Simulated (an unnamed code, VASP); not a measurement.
# MnS in two plane-wave programs, part 2 of 2

One calculation is typed for both programs; each brings its own data sets and cutoff. How far apart do they land? The start cell is built, not measured: As first built, before any earlier steps moved the atoms: it takes the MnSe structure with some of its atoms replaced by other elements, volume scaled by an estimate. The cell comes out of the VASP series on this material, whose earlier steps may have relaxed, scaled or displaced it; both programs get it as it stands.

VASP 6.6.1 and the unnamed code.

So far: The starting structure; the unnamed code: relaxation of cell and atoms, r2SCAN, DFT+U.

## Step 3: VASP: relaxation of cell and atoms, r2SCAN, DFT+U

Level of this step: r2SCAN, DFT+U (Mn d 2 eV), spin-polarised from a ferromagnetic start (one magnetic atom a cell); plane waves and PAW (Mn_pv, S) (VASP).

The same cell, functional, mesh and smearing now go to VASP, with its own data sets and cutoff.

Lines of VASP's logs that name or quote its potential files are left out.

INCAR reads:

```
SYSTEM = MnS
PREC = Accurate
ENCUT = 400
EDIFF = 1E-06
NELM = 100
ISMEAR = 0
SIGMA = 0.05
LREAL = .FALSE.
ALGO = Normal
METAGGA = R2SCAN
LASPH = .TRUE.
ISPIN = 2
MAGMOM = 4 0
LDAU = .TRUE.
LDAUTYPE = 2
LDAUL = 2 -1
LDAUU = 2 0
LDAUJ = 0 0
LDAUPRINT = 1
LMAXMIX = 4
LORBIT = 11
LWAVE = .FALSE.
LCHARG = .FALSE.
IBRION = 2
NSW = 60
ISIF = 3
EDIFFG = -0.01
```

POSCAR reads:

```
MnS
1.0
    0.0000000000      2.6248614302      2.6248614302
    2.6248614302      0.0000000000      2.6248614302
    2.6248614302      2.6248614302      0.0000000000
Mn S
1 1
Direct
    0.0000000000      0.0000000000      0.0000000000
    0.5000000000      0.5000000000      0.5000000000
```

KPOINTS reads:

```
Automatic mesh
0
Gamma
7 7 7
0 0 0
```

Potentials, in the order of the species: Mn_pv and S (PBE family, release 64).

Run with:

```sh
mpirun -np 1 vasp_std
```

Numbers of over 12 decimals in the logs are rounded to 6 here.

Log:

```text
[banner, memory and clock lines left out]
running    1 mpi-ranks, on    1 nodes
 distrk:  each k-point on    1 cores,    1 groups
 distr:  one band on    1 cores,    1 groups

 POSCAR found type information on POSCAR MnS
 POSCAR found :  2 types and       2 ions
|                                                                             |
|               ----> ADVICE to this user running VASP <----                  |
|                                                                             |
|     You enforced a specific xc type in the INCAR file but a different       |
|     [... a line on the potential file left out ...]
|     I HOPE YOU KNOW WHAT YOU ARE DOING!                                     |
|                                                                             |

 LDA part: xc-table for (None), standard interpolation
 POSCAR, INCAR and KPOINTS ok, starting setup
 FFT: planning ... GRIDC
 FFT: planning ... GRID_SOFT
 FFT: planning ... GRID
 WAVECAR not read
 entering main loop
       N       E                     dE             d eps       ncg     rms          rms(c)
DAV:   1     0.110281545071E+03    0.11028E+03   -0.96052E+03  1288   0.110E+03
DAV:   2    -0.222239352046E+02   -0.13251E+03   -0.12611E+03  1347   0.310E+02
DAV:   3    -0.276038242536E+02   -0.53799E+01   -0.53594E+01  1424   0.710E+01
DAV:   4    -0.276709711443E+02   -0.67147E-01   -0.67133E-01  1515   0.815E+00
DAV:   5    -0.276723632665E+02   -0.13921E-02   -0.13921E-02  1455   0.117E+00    0.116E+01
DAV:   6    -0.240783049373E+02    0.35941E+01   -0.13187E+01  1235   0.454E+01    0.142E+01
DAV:   7    -0.243656790360E+02   -0.28737E+00   -0.10515E+00  1207   0.976E+00    0.826E+00
DAV:   8    -0.243717362477E+02   -0.60572E-02   -0.12847E-01  1404   0.497E+00    0.468E+00
DAV:   9    -0.243833344025E+02   -0.11598E-01   -0.61991E-02  1271   0.342E+00    0.719E-01
DAV:  10    -0.243856202880E+02   -0.22859E-02   -0.18567E-02  1355   0.191E+00    0.284E-01
DAV:  11    -0.243860472735E+02   -0.42699E-03   -0.11868E-03  1313   0.358E-01    0.142E-01
DAV:  12    -0.243860655535E+02   -0.18280E-04   -0.10250E-04  1465   0.112E-01    0.713E-02
DAV:  13    -0.243860818678E+02   -0.16314E-04   -0.55689E-05  1384   0.819E-02    0.486E-02
DAV:  14    -0.243860873385E+02   -0.54707E-05   -0.11118E-05  1437   0.434E-02    0.167E-02
DAV:  15    -0.243860895308E+02   -0.21923E-05   -0.45574E-06  1305   0.236E-02    0.530E-03
DAV:  16    -0.243860894506E+02    0.80174E-07   -0.20729E-07   670   0.470E-03
   1 F= -.24386089E+02 E0= -.24386089E+02  d E =-.243861E+02  mag=     5.0000
 curvature:   0.00 expect dE= 0.000E+00 dE for cont linesearch  0.000E+00
 trial: gam= 0.00000 g(F)=  0.759E-60 g(S)=  0.181E-04 ort = 0.000E+00 (trialstep = 0.100E+01)
 search vector abs. value=  0.181E-04
 reached required accuracy - stopping structural energy minimisation
```

OUTCAR, selected parts (step 3):

```text
ion  position               nearest neighbor table
   1  0.000  0.000  0.000-   2 2.62   2 2.62   2 2.62   2 2.62   2 2.62   2 2.62
   2  0.500  0.500  0.500-   1 2.62   1 2.62   1 2.62   1 2.62   1 2.62   1 2.62

  LATTYP: Found a face centered cubic cell.
 ALAT       =     5.2497228604

 Subroutine GETGRP returns: Found 48 space group operations
 (whereof 48 operations were pure point group operations)

The static configuration has the point symmetry O_h .

 Found     20 irreducible k-points:

   k-points           NKPTS =     20   k-points in BZ     NKDIM =     20   number of bands    NBANDS=     15

   dimension x,y,z NGX =    24 NGY =   24 NGZ =   24
   dimension x,y,z NGXF=    48 NGYF=   48 NGZF=   48

   ENCUT  =  400.0 eV  29.40 Ry    5.42 a.u.   6.05  6.05  6.05*2*pi/ulx,y,z

   NELECT =      19.0000    total number of electrons

 k-points in reciprocal lattice and weights: Automatic mesh
   0.00000000  0.00000000  0.00000000       0.003
   0.14285714  0.00000000  0.00000000       0.023
   0.28571429  0.00000000  0.00000000       0.023
   0.42857143  0.00000000  0.00000000       0.023
   0.14285714  0.14285714  0.00000000       0.017
   0.28571429  0.14285714  0.00000000       0.070
   0.42857143  0.14285714  0.00000000       0.070
  -0.42857143  0.14285714  0.00000000       0.070
  -0.28571429  0.14285714  0.00000000       0.070
[...]
-0.42857143  0.42857143  0.14285714       0.070
  -0.28571429  0.42857143  0.14285714       0.070

atom =   1  type =  1  l = 2

 onsite density matrix

spin component  1

  0.9333 -0.0000 -0.0000  0.0000  0.0000
 -0.0000  0.9333  0.0000 -0.0000 -0.0000
 -0.0000  0.0000  0.9539  0.0000  0.0000
  0.0000 -0.0000  0.0000  0.9333 -0.0000
  0.0000 -0.0000  0.0000 -0.0000  0.9539

spin component  2

  0.0139  0.0000  0.0000  0.0000  0.0000
  0.0000  0.0139  0.0000 -0.0000  0.0000
  0.0000  0.0000  0.0745  0.0000  0.0000
  0.0000 -0.0000  0.0000  0.0139  0.0000
  0.0000  0.0000  0.0000  0.0000  0.0745

 occupancies and eigenvectors

  o =  0.0139  v =  0.0000  0.0000  0.0000  0.0000  0.0000 -0.0012  0.9674  0.0000 -0.2533  0.0000      0.0000  0.0000  0.0000  0.0000  0.0000  0.0000  0.0000  0.0000  0.0000  0.0000
  o =  0.0139  v =  0.0000  0.0000  0.0000  0.0000  0.0000  0.0088 -0.2533  0.0000 -0.9674  0.0000      0.0000  0.0000  0.0000  0.0000  0.0000  0.0000  0.0000  0.0000  0.0000  0.0000
  o =  0.0139  v =  0.0000  0.0000  0.0000  0.0000  0.0000  1.0000  0.0034 -0.0000  0.0082 -0.0000      0.0000  0.0000  0.0000  0.0000  0.0000  0.0000  0.0000  0.0000  0.0000  0.0000
  o =  0.0745  v =  0.0000  0.0000  0.0000  0.0000  0.0000 -0.0000  0.0000 -1.0000 -0.0000  0.0066      0.0000  0.0000  0.0000  0.0000  0.0000  0.0000  0.0000  0.0000  0.0000  0.0000
  o =  0.0745  v =  0.0000  0.0000  0.0000  0.0000  0.0000  0.0000 -0.0000  0.0066  0.0000  1.0000      0.0000  0.0000  0.0000  0.0000  0.0000  0.0000  0.0000  0.0000  0.0000  0.0000
  o =  0.9333  v =  1.0000  0.0000  0.0000  0.0000  0.0000  0.0000  0.0000  0.0000  0.0000  0.0000      0.0000  0.0000  0.0000  0.0000  0.0000  0.0000  0.0000  0.0000  0.0000  0.0000
  o =  0.9333  v =  0.0000 -0.0319 -0.0000 -0.9995 -0.0000  0.0000  0.0000  0.0000  0.0000  0.0000      0.0000  0.0000  0.0000  0.0000  0.0000  0.0000  0.0000  0.0000  0.0000  0.0000
  o =  0.9333  v =  0.0000  0.9995 -0.0000 -0.0319  0.0000  0.0000  0.0000  0.0000  0.0000  0.0000      0.0000  0.0000  0.0000  0.0000  0.0000  0.0000  0.0000  0.0000  0.0000  0.0000
  o =  0.9539  v =  0.0000 -0.0000 -0.0117 -0.0000  0.9999  0.0000  0.0000  0.0000  0.0000  0.0000      0.0000  0.0000  0.0000  0.0000  0.0000  0.0000  0.0000  0.0000  0.0000  0.0000
  o =  0.9539  v =  0.0000  0.0000  0.9999 -0.0000  0.0117  0.0000  0.0000  0.0000  0.0000  0.0000      0.0000  0.0000  0.0000  0.0000  0.0000  0.0000  0.0000  0.0000  0.0000  0.0000

 average (electrostatic) potential at core
       1 -74.1574       2 -88.0093

 E-fermi :   6.2522

 spin component 1
 k-point     1 :       0.0000    0.0000    0.0000
  band No.  band energies     occupation
    ...
      8       1.5349      1.00000
      9       1.5349      1.00000
     10       4.4518      1.00000
     11       4.4518      1.00000
     12       4.4518      1.00000
     13       8.3552      0.00000
     14      15.0440      0.00000
     15      15.0440      0.00000

 k-point     2 :       0.1429    0.0000    0.0000
  band No.  band energies     occupation
    ...
      8       1.5960      1.00000
      9       1.5960      1.00000
     10       3.4472      1.00000
     11       4.7946      1.00000
     12       4.7946      1.00000
     13       9.4682      0.00000
     14      13.8472      0.00000
     15      14.8564      0.00000

 k-point     3 :       0.2857    0.0000    0.0000
  band No.  band energies     occupation
    ...
      8       1.7576      1.00000
      9       1.7576      1.00000
     10       2.5986      1.00000
     11       5.4595      1.00000
     12       5.4595      1.00000
     13      10.1554      0.00000
     14      13.3357      0.00000
     15      13.3358      0.00000

 k-point     4 :       0.4286    0.0000    0.0000
  band No.  band energies     occupation
    ...
      8       1.8929      1.00000
      9       1.8929      1.00000
     10       2.4864      1.00000
     11       5.9653      1.00000
     12       5.9653      1.00000
     13       9.6324      0.00000
     14      12.2033      0.00000
     15      12.2034      0.00000

 k-point     5 :       0.1429    0.1429    0.0000
  band No.  band energies     occupation
    ...
      8       1.5116      1.00000
      9       1.5707      1.00000
     10       4.1023      1.00000
     11       4.2914      1.00000
     12       4.2914      1.00000
     13       9.9709      0.00000
     14      13.7130      0.00000
     15      14.1097      0.00000

 k-point     6 :       0.2857    0.1429    0.0000
  band No.  band energies     occupation
    ...
      8       1.6214      1.00000
      9       1.7653      1.00000
     10       2.9648      1.00000
     11       4.4566      1.00000
     12       5.0165      1.00000
     13      10.8452      0.00000
     14      12.3313      0.00000
     15      13.2758      0.00000

  Total        0.0158043      0.0158043      0.0158043     -0.0000000     -0.0000000     -0.0000000
  in kB        0.7000631      0.7000631      0.7000631     -0.0000000     -0.0000000     -0.0000000
  external PRESSURE =       0.7000631 kB  Pullay stress =       0.0000000 kB

  energy-cutoff  :      400.00
  volume of cell :       36.17
      direct lattice vectors                 reciprocal lattice vectors
     0.000000000  2.624861430  2.624861430    -0.190486246  0.190486246  0.190486246
     2.624861430  0.000000000  2.624861430     0.190486246 -0.190486246  0.190486246
     2.624861430  2.624861430  0.000000000     0.190486246  0.190486246 -0.190486246

 POSITION                                       TOTAL-FORCE (eV/Angst)
 -----------------------------------------------------------------------------------
      0.00000      0.00000      0.00000        -0.000000     -0.000000     -0.000000
      2.62486      2.62486      2.62486         0.000000      0.000000      0.000000
 -----------------------------------------------------------------------------------
    total drift:                                0.000000     -0.000000     -0.000000

  FREE ENERGIE OF THE ION-ELECTRON SYSTEM (eV)
  ---------------------------------------------------
  free  energy   TOTEN  =       -24.3860894506 eV

  energy  without entropy=      -24.3860894506  energy(sigma->0) =      -24.38608945

 reached required accuracy - stopping structural energy minimisation

 total charge
# of ion       s       p       d       tot
------------------------------------------
    1        0.215   6.156   4.882  11.252
    2        1.308   2.487   0.000   3.796
--------------------------------------------------
tot          1.523   8.643   4.882  15.048

 magnetization (x)
# of ion       s       p       d       tot
------------------------------------------
    1        0.049   0.035   4.508   4.593
    2        0.025   0.074   0.000   0.099
--------------------------------------------------
tot          0.073   0.109   4.508   4.691

[... 6 further parts left out ...]
```

The cell holds one magnetic atom, so no antiferromagnetic order fits into it. Experiment finds antiferromagnetic order in this phase (below 150 K, arxiv:1108.4537), so this ferromagnetic run describes another state. The run keeps the 48 symmetry operations of its start, so it cannot find a distortion of lower symmetry.

## Step 4: Comparison

Known differences besides the PAW data sets themselves: U acts on the PAW sphere in VASP and on atomic orbitals in the unnamed code, so only states and trends compare; VASP keeps PBE cores, the unnamed code makes them for the functional; both relaxations stop at a tolerance, which leaves soft axes loose, and VASP keeps its plane-wave basis; the data sets hold 21 valence electrons in the unnamed code (default PAW (the set named soft_2) files) and 19 in VASP; the cutoff is 500 eV in the unnamed code and 400 eV in VASP; the unnamed code adds a Pulay correction to the stress that steers its cell, VASP none; site moments are counted in spheres of each program's own size. Total energies have different zeros and are not compared.

Both answers:

| quantity | unnamed code | VASP | difference |
| --- | --- | --- | --- |
| volume (Å³) | 36.47 | 36.17 | +0.83 % |
| edge a after relaxation, in the typed setting (Å) | 3.722 | 3.712 | +0.27 % |
| total moment (μB) | 5.00 | 5.00 | 0.00 |
| moment on Mn1 (μB) | 4.54 | 4.59 | -0.05 |
| moment on S2 (μB) | 0.13 | 0.10 | +0.03 |

The walks stopped with -0.04 GPa left in the unnamed code and 0.07 GPa in VASP; each walk ends within a tolerance, so the volume difference is uncertain by about these residues over the bulk modulus, most in soft cells.

## Step 5: Summary of results

```yaml
difference_in_moment_on_mn1_relaxation_of_cell_and_atoms_r2scan_dft_u: -0.051 μB
difference_in_volume_relaxation_of_cell_and_atoms_r2scan_dft_u: +0.8 %
```

What this shows: The difference in moment on Mn1 is -0.051 μB (relaxation of cell and atoms, r2SCAN, DFT+U). Among the rows given in per cent, the largest difference of the relaxation of cell and atoms, r2SCAN, DFT+U pair is in volume, +0.8 %. How closely two codes agree says nothing of how well the functional describes the real material.

[Lines on the potential files, build, host, timing and source positions are cut from VASP's logs without a mark.]

[Logs are printed without paths, hosts, clocks, repeated set-up lines and the standing remarks that a program may print on its own settings, such as how far it seeks lower states.]

[Hosts, paths, dates, database ids (printed as entryN), source tags and the programs' standing remarks are cut or masked in the printed files.]
